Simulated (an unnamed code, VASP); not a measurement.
One calculation of Si, two programs

```
Si
1.0
    -1.64644    1.64644    1.33617
     1.64644   -1.64644    1.33617
     1.64644    1.64644   -1.33617
Si
1
Direct
  0.00000 0.00000 0.00000
```

Alike in both runs: task single point; functional PBEsol; k mesh 20 × 20 × 20; occupations gaussian, width 0.1 eV; no spin polarisation.

|  | VASP | unnamed code |
| --- | --- | --- |
| version | VASP 6.6.1 | unnamed code |
| potentials or method | VASP PAW PBE potentials, release 64 (Si), cutoff 520 eV | scalar-relativistic, plane waves, PAW |
| valence electrons in the cell | 4 | 4 |

```csv
,VASP,unnamed code,unnamed code less VASP
gap on the k mesh at the Fermi level (eV),none,none,-
pressure (GPa),-2.4,-2.5,-0.13
"traceless stress, the component that is largest in VASP (GPa)",-0.14,-0.14,+0.001
```

VASP's potentials were made for PBE, not for PBEsol. A gap of «none» marks a metal or a gap that the smearing closes.
